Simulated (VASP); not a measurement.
# Ti3Sn (P6_3/mmc) in VASP: notebook, part 2 of 2

VASP 6.6.1.

### 4 Single point, PBEsol

This run uses another cell than the first one, of 19.08 Å³/atom.

INCAR reads:

```
PREC     = Accurate       # precision mode
ENCUT    = 520            # plane-wave cutoff, eV
EDIFF    = 1E-6           # SCF threshold, eV
ISMEAR   = 0              # smearing method
SIGMA    = 0.3            # smearing width, eV
LREAL    = False          # projectors in reciprocal space
LASPH    = True           # aspherical terms in the spheres
NELM     = 80             # most SCF steps
ALGO     = Normal         # electronic algorithm
ISIF     = 2              # what is computed and relaxed
LWAVE    = False          # write WAVECAR
LCHARG   = True           # write CHGCAR
GGA      = PS             # functional
LELF     = True           # ELF
LVHAR    = True         
NBANDS   = 60             # bands
```

KPOINTS reads:

```
Automatic mesh
0
Gamma
  5 5 6
```

POSCAR reads:

```
Ti3Sn
1.0
    6.0281365757      0.0000000000      0.0000000000
   -3.0140682878      5.2205196121      0.0000000000
    0.0000000000      0.0000000000      4.8495049375
Ti Sn
6 2
Direct
    0.1642510000      0.3285020000      0.7500000000
    0.6714980000      0.8357490000      0.7500000000
    0.1642510000      0.8357490000      0.7500000000
    0.8357490000      0.6714980000      0.2500000000
    0.3285020000      0.1642510000      0.2500000000
    0.8357490000      0.1642510000      0.2500000000
    0.6666666667      0.3333333333      0.7500000000
    0.3333333333      0.6666666667      0.2500000000
```

Potentials or basis: VASP PAW PBE potentials, release 64 (Ti_sv, Sn_d).

Started as:

```sh
$ cat potpaw_PBE.64/Ti_sv/POTCAR potpaw_PBE.64/Sn_d/POTCAR > POTCAR
$ mpirun -np 1 vasp_std > vasp.out
```

OUTCAR:

```text
PREC = Accurate
   ENCUT = 520
   EDIFF = 1E-6
   ISMEAR = 0
   LREAL = False
   LASPH = True
   NELM = 80
   ISIF = 2
   GGA = PS

 ion  position               nearest neighbor table
   1  0.164  0.329  0.750-   8 3.00   8 3.00   7 3.01   7 3.01
   2  0.671  0.836  0.750-   8 3.00   8 3.00   7 3.01   7 3.01
   3  0.164  0.836  0.750-   8 3.00   8 3.00   7 3.01   7 3.01
   4  0.836  0.671  0.250-   7 3.00   7 3.00   8 3.01   8 3.01
[... 1473 lines left out ...]
  -------------------------------------------------------------------------------------
  Total       -9.1218764     -9.1218771     -9.2164866     -0.0000000      0.0000000      0.0000000
  in kB      -95.7636181    -95.7636254    -96.7568585     -0.0000000      0.0000000      0.0000000
  external PRESSURE =     -96.0947007 kB  Pullay stress =       0.0000000 kB

 VOLUME and BASIS-vectors are now :
 -----------------------------------------------------------------------------
  energy-cutoff  :      520.00
  volume of cell :      152.61
      direct lattice vectors                 reciprocal lattice vectors
     6.028136576  0.000000000  0.000000000     0.165888743  0.095775907  0.000000000
    -3.014068288  5.220519612  0.000000000     0.000000000  0.191551814  0.000000000
     0.000000000  0.000000000  4.849504937     0.000000000  0.000000000  0.206206615

 POSITION                                       TOTAL-FORCE (eV/Angst)
 -----------------------------------------------------------------------------------
      0.00000      1.71495      3.63713        -0.000000     -0.094825     -0.000000
      1.52888      4.36304      3.63713         0.082121      0.047412      0.000000
     -1.52888      4.36304      3.63713        -0.082121      0.047412     -0.000000
      3.01407      3.50557      1.21238         0.000000      0.094825      0.000000
      1.48519      0.85748      1.21238        -0.082121     -0.047412     -0.000000
      4.54295      0.85748      1.21238         0.082121     -0.047412      0.000000
      3.01407      1.74017      3.63713         0.000000     -0.000000      0.000000
     -0.00000      3.48035      1.21238        -0.000000      0.000000      0.000000
 -----------------------------------------------------------------------------------
    total drift:                                0.000000     -0.000000      0.000000

  FREE ENERGIE OF THE ION-ELECTRON SYSTEM (eV)
  ---------------------------------------------------
  free  energy   TOTEN  =       -61.0749363515 eV

  energy  without entropy=      -60.6305777653  energy(sigma->0) =      -60.85275706
```

stdout:

```text
POSCAR found type information on POSCAR TiSn
 POSCAR found :  2 types and       8 ions
 scaLAPACK will be used
 -----------------------------------------------------------------------------
|                                                                             |
|                                                                             |
|     You enforced a specific xc type in the INCAR file but a different       |
|     I HOPE YOU KNOW WHAT YOU ARE DOING!                                     |
|                                                                             |
 -----------------------------------------------------------------------------

 LDA part: xc-table for (Slater+PW92), standard interpolation
 POSCAR, INCAR and KPOINTS ok, starting setup
 FFT: planning ... GRIDC
 FFT: planning ... GRID_SOFT
 FFT: planning ... GRID
 WAVECAR not read
 entering main loop
```

It took 88 s on 1 thread of Intel Xeon 6975P-C (Granite Rapids), shared host; peak memory 0.33 GiB.

Results:

```
Free energy            : -61.0749 eV
Pressure               : -9.6 GPa
Largest force          : 0.095 eV/Å
Band gap on the k mesh : zero (bands 50 and 51 overlap by 0.34 eV)
```

Forces in eV/Å, atoms in the order of the input:
```
Ti   0.000 -0.095  0.000
Ti   0.082  0.047  0.000
Ti  -0.082  0.047  0.000
Ti   0.000  0.095  0.000
Ti  -0.082 -0.047  0.000
Ti   0.082 -0.047  0.000
Sn   0.000  0.000  0.000
Sn   0.000  0.000  0.000
```

Caveat: the cell stands under tension; so wide a smearing shifts energies and pressures; the PAW data sets were made with another functional, which shifts forces and pressure a little; spin-orbit coupling is left out, which moves the levels of the heavy elements.

### 5 Overview

| cell | gap on the mesh (eV) | pressure (GPa) | largest force (eV/Å) |
| --- | --- | --- | --- |
| a = 5.951, b = 5.951, c = 4.788 Å, angles 90.0, 90.0, 120.0°, 8 atoms | none | -6.1 | 0.08 |
| a = 5.990, b = 5.990, c = 4.819 Å, angles 90.0, 90.0, 120.0°, 8 atoms | none | -8.0 | 0.09 |
| a = 6.028, b = 6.028, c = 4.850 Å, angles 90.0, 90.0, 120.0°, 8 atoms | none | -9.6 | 0.09 |

Alike in all rows: task single point; level PBEsol; potentials or basis VASP PAW PBE potentials, release 64 (Ti_sv, Sn_d); no spin polarisation; k mesh 5 × 5 × 6; cutoff (eV) 520; smearing gaussian 0.3 eV.

Caveats: the cell stands under tension; so wide a smearing shifts energies and pressures; the PAW data sets were made with another functional, which shifts forces and pressure a little; spin-orbit coupling is left out, which moves the levels of the heavy elements.

Absolute energies hang on the potentials; compare differences alone.
